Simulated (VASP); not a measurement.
# SbRh3 (Pm-3m) in VASP: further runs, part 2 of 3

VASP 6.6.1. The steps go on from the part before.

## 3. Single point, r2SCAN

POSCAR reads:

```
SbRh3
1.0
    3.9288484900      0.0000000000      0.0000000000
    0.0000000000      3.9288484900      0.0000000000
    0.0000000000      0.0000000000      3.9288484900
Sb Rh
1 3
Direct
    0.0000000000      0.0000000000      0.0000000000
    0.5000000000      0.5000000000      0.0000000000
    0.5000000000      0.0000000000      0.5000000000
    0.0000000000      0.5000000000      0.5000000000
```

INCAR.step1 reads:

```
  PREC = Accurate
  ENCUT = 550
  ISMEAR = 0
  SIGMA = 0.1
  LREAL = False
  LASPH = True
  NELM = 120
  NBANDS = 33
  GGA = PE
  ALGO = Normal
  EDIFF = 1E-5
  LWAVE = True
  LCHARG = False
  GGA_COMPAT = False
```

INCAR.step2 reads:

```
  PREC = Accurate
  ENCUT = 550
  EDIFF = 1E-6
  ISMEAR = 0
  SIGMA = 0.1
  LREAL = False
  LASPH = True
  NELM = 120
  ALGO = Normal
  ISIF = 2
  LWAVE = False
  LCHARG = False
  METAGGA = R2SCAN
  LMIXTAU = True
  NBANDS = 33
  ISTART = 1
  GGA_COMPAT = False
```

KPOINTS reads:

```
regular mesh
0
Gamma
  4 4 4
```

Potentials or basis: VASP PAW PBE potentials, release 64 (Sb, Rh_pv).

Run with:

```console
cat potpaw_PBE.64/Sb/POTCAR potpaw_PBE.64/Rh_pv/POTCAR > POTCAR
cp INCAR.step1 INCAR
mpirun -np 1 vasp_std > vasp.out
cp INCAR.step2 INCAR
mpirun -np 1 vasp_std > vasp.out
```

OUTCAR:

```text
PREC = Accurate
   ENCUT = 550
   EDIFF = 1E-6
   ISMEAR = 0
   LREAL = False
   LASPH = True
   NELM = 120
   ISIF = 2
   METAGGA = R2SCAN
   ISTART = 1

 ion  position               nearest neighbor table
   1  0.000  0.000  0.000-   2 2.78   3 2.78   4 2.78   3 2.78   4 2.78   2 2.78   4 2.78   4 2.78
                             2 2.78   3 2.78   3 2.78   2 2.78
   2  0.500  0.500  0.000-   1 2.78   3 2.78   4 2.78   3 2.78   4 2.78   1 2.78   3 2.78   3 2.78
                             1 2.78   4 2.78   4 2.78   1 2.78
   3  0.500  0.000  0.500-   1 2.78   2 2.78   4 2.78   1 2.78   2 2.78   2 2.78   4 2.78   2 2.78
                             1 2.78   4 2.78   1 2.78   4 2.78
   4  0.000  0.500  0.500-   1 2.78   2 2.78   3 2.78   1 2.78   2 2.78   1 2.78   3 2.78   1 2.78
                             2 2.78   3 2.78   2 2.78   3 2.78

  LATTYP: Found a simple cubic cell.
 ALAT       =     3.9288484900

  Lattice vectors:

 A1 = (   3.9288484900,   0.0000000000,   0.0000000000)
 A2 = (   0.0000000000,   3.9288484900,   0.0000000000)
 A3 = (   0.0000000000,   0.0000000000,   3.9288484900)

Analysis of symmetry for initial positions (statically):
=====================================================================
 Subroutine PRICEL returns:
 Original cell was already a primitive cell.

 Routine SETGRP: Setting up the symmetry group for a
 simple cubic supercell.

 Subroutine GETGRP returns: Found 48 space group operations
 (whereof 48 operations were pure point group operations)
 out of a pool of 48 trial point group operations.

The static configuration has the point symmetry O_h .

Analysis of symmetry for dynamics (positions and initial velocities):
=====================================================================
 Subroutine PRICEL returns:
 Original cell was already a primitive cell.

[... 111 lines left out ...]
   ISMEAR =     0;   SIGMA  =   0.10  broadening in eV -4-tet -1-fermi 0-gaus
   EFERMI_NEDOS =   21; number of points for ismear=-14 and -15
   IALGO  =     38    algorithm
   IMIX   =      4    mixing-type and parameters
     AMIX     =   0.40;   BMIX     =  1.00
     AMIX_MAG =   1.60;   BMIX_MAG =  1.00
  volume/ion in A,a.u.               =      15.16       102.31
  Fermi-wavevector in a.u.,A,eV,Ry     =   1.535087  2.900893 32.062005  2.356491
  Thomas-Fermi vector in A             =   2.641924
   LORBIT       =      0    0 simple, 1 ext, 2 COOP (PROOUT), +10 PAW based schemes
   METAGGA = R2SCAN    functional components
   LHFCALC =     F    Hartree Fock is set to
   AEXX    =    0.0000 exact exchange contribution
   IVDW    =     0    specifies the selected vdW correction
   LEPSILON=     F    determine dielectric tensor
   LRPA    =     F    only Hartree local field effects (RPA)
 non-spin polarized calculation
 Gauss-broadening in eV      SIGMA  =   0.10
  energy-cutoff  :      550.00
  volume of cell :       60.65
 maximum number of plane-waves:      1800
   NGX = 15   NGY = 15   NGZ = 15

 number of electron      49.9999976 magnetization

 Free energy of the ion-electron system (eV)
  ---------------------------------------------------
  ext. energy  EPLUGINS =         0.00000000
  ---------------------------------------------------
  free energy    TOTEN  =       -99.20485929 eV

  energy without entropy =      -99.19368170  energy(sigma->0) =      -99.19927050

 E-fermi :  11.8384     XC(G=0): -14.3065

 val. band max:       11.8228155629   @ k =   0.2500   0.0000   0.0000
 cond. band min:      11.9101615245   @ k =   0.5000   0.5000   0.2500
 fundamental gap:      0.0873459616
 Fermi energy:        11.8384297671

 k-point     1 :       0.0000    0.0000    0.0000
  band No.  band energies     occupation
      1     -35.9558      2.00000
      2     -35.9558      2.00000
      3     -35.9558      2.00000
      4     -35.7399      2.00000
      5     -35.7399      2.00000
      6     -35.7399      2.00000
[... 349 lines left out ...]
     32      17.8954      0.00000
     33      25.4175      0.00000

------------------------ aborting loop because EDIFF is reached ----------------------------------------

  FORCE on cell =-STRESS in cart. coord.  units (eV):
  Direction    XX          YY          ZZ          XY          YZ          ZX
  --------------------------------------------------------------------------------------
  -------------------------------------------------------------------------------------
  Total       -0.0291944     -0.0291944     -0.0291944      0.0000000      0.0000000     -0.0000000
  in kB       -0.7712829     -0.7712829     -0.7712829      0.0000000      0.0000000     -0.0000000
  external PRESSURE =      -0.7712829 kB  Pullay stress =       0.0000000 kB

 VOLUME and BASIS-vectors are now :
 -----------------------------------------------------------------------------
  energy-cutoff  :      550.00
  volume of cell :       60.65
      direct lattice vectors                 reciprocal lattice vectors
     3.928848490  0.000000000  0.000000000     0.254527504  0.000000000  0.000000000
     0.000000000  3.928848490  0.000000000     0.000000000  0.254527504  0.000000000
     0.000000000  0.000000000  3.928848490     0.000000000  0.000000000  0.254527504

 POSITION                                       TOTAL-FORCE (eV/Angst)
 -----------------------------------------------------------------------------------
      0.00000      0.00000      0.00000         0.000000      0.000000      0.000000
      1.96442      1.96442      0.00000         0.000000      0.000000      0.000000
      1.96442      0.00000      1.96442         0.000000      0.000000      0.000000
      0.00000      1.96442      1.96442         0.000000      0.000000      0.000000
 -----------------------------------------------------------------------------------
    total drift:                                0.000000      0.000000     -0.000000

  FREE ENERGIE OF THE ION-ELECTRON SYSTEM (eV)
  ---------------------------------------------------
  free  energy   TOTEN  =       -99.2048592912 eV

  energy  without entropy=      -99.1936816990  energy(sigma->0) =      -99.19927050
```

OUTCAR.step1:

```text
PREC = Accurate
   ENCUT = 550
   ISMEAR = 0
   LREAL = False
   LASPH = True
[... 574 lines left out ...]
      0.00000      0.00000      0.00000         0.000000      0.000000      0.000000
      1.96442      1.96442      0.00000         0.000000      0.000000      0.000000
      1.96442      0.00000      1.96442         0.000000      0.000000      0.000000
      0.00000      1.96442      1.96442         0.000000      0.000000      0.000000
 -----------------------------------------------------------------------------------
    total drift:                                0.000000      0.000000     -0.000000

  FREE ENERGIE OF THE ION-ELECTRON SYSTEM (eV)
  ---------------------------------------------------
  free  energy   TOTEN  =       -26.8811207196 eV

  energy  without entropy=      -26.8648839910  energy(sigma->0) =      -26.87300236
```

OSZICAR.step1:

```text
N       E                     dE             d eps       ncg     rms          rms(c)
DAV:   1     0.591893272237E+03    0.59189E+03   -0.30093E+04   668   0.170E+03
DAV:   2    -0.106751403036E+02   -0.60257E+03   -0.58384E+03   726   0.516E+02
DAV:   3    -0.276163649773E+02   -0.16941E+02   -0.16629E+02   708   0.941E+01
DAV:   4    -0.278432712489E+02   -0.22691E+00   -0.22665E+00   731   0.115E+01
DAV:   5    -0.278486377855E+02   -0.53665E-02   -0.53662E-02   770   0.177E+00    0.155E+01
DAV:   6    -0.269949410790E+02    0.85370E+00   -0.29544E+00   712   0.137E+01    0.611E+00
DAV:   7    -0.269001579865E+02    0.94783E-01   -0.13881E-01   682   0.228E+00    0.345E+00
DAV:   8    -0.268824302234E+02    0.17728E-01   -0.68739E-02   724   0.152E+00    0.471E-01
DAV:   9    -0.268812088167E+02    0.12214E-02   -0.25805E-03   698   0.338E-01    0.246E-01
DAV:  10    -0.268811173789E+02    0.91438E-04   -0.40089E-04   722   0.144E-01    0.453E-02
DAV:  11    -0.268811207196E+02   -0.33407E-05   -0.93889E-06   517   0.249E-02
   1 F= -.26881121E+02 E0= -.26873002E+02  d E =-.162367E-01
```

Wall time 100 s (1 thread of Intel Xeon (Emerald Rapids), shared host); peak memory 0.18 GiB.

What came out:

```yaml
Free_energy: -99.2049 eV
Pressure: -0.1 GPa
Band_gap_on_the_k_mesh: zero (bands 25 and 26 overlap by 1.44 eV)
```

Levels at points of the mesh, in eV from the Fermi level:
| k point | band 23 | band 24 | band 25 | band 26 | band 27 | band 28 |
| --- | --- | --- | --- | --- | --- | --- |
| (0.00, 0.00, 0.00) | -0.32 | -0.32 | 0.51 | 1.08 | 1.08 | 1.08 |
| (0.50, 0.00, 0.00) | -1.44 | -1.20 | -0.19 | 1.08 | 3.51 | 3.66 |
| (0.50, 0.50, 0.00) | -1.12 | -1.08 | -0.91 | -0.81 | 1.76 | 1.76 |
| (0.50, 0.50, 0.50) | -1.18 | -1.18 | 0.64 | 0.64 | 0.64 | 0.72 |

Caveat: the k points lie up to 0.40 Å⁻¹ apart, too coarse for converged energies and pressures of a metal; the PAW data sets were made with another functional, which shifts forces and pressure a little; spin-orbit coupling is left out, which moves the levels of the heavy elements.

(Part 2 of 3 ends here.)

The gap in the log of VASP goes by the Fermi energy; the results here count the filled bands.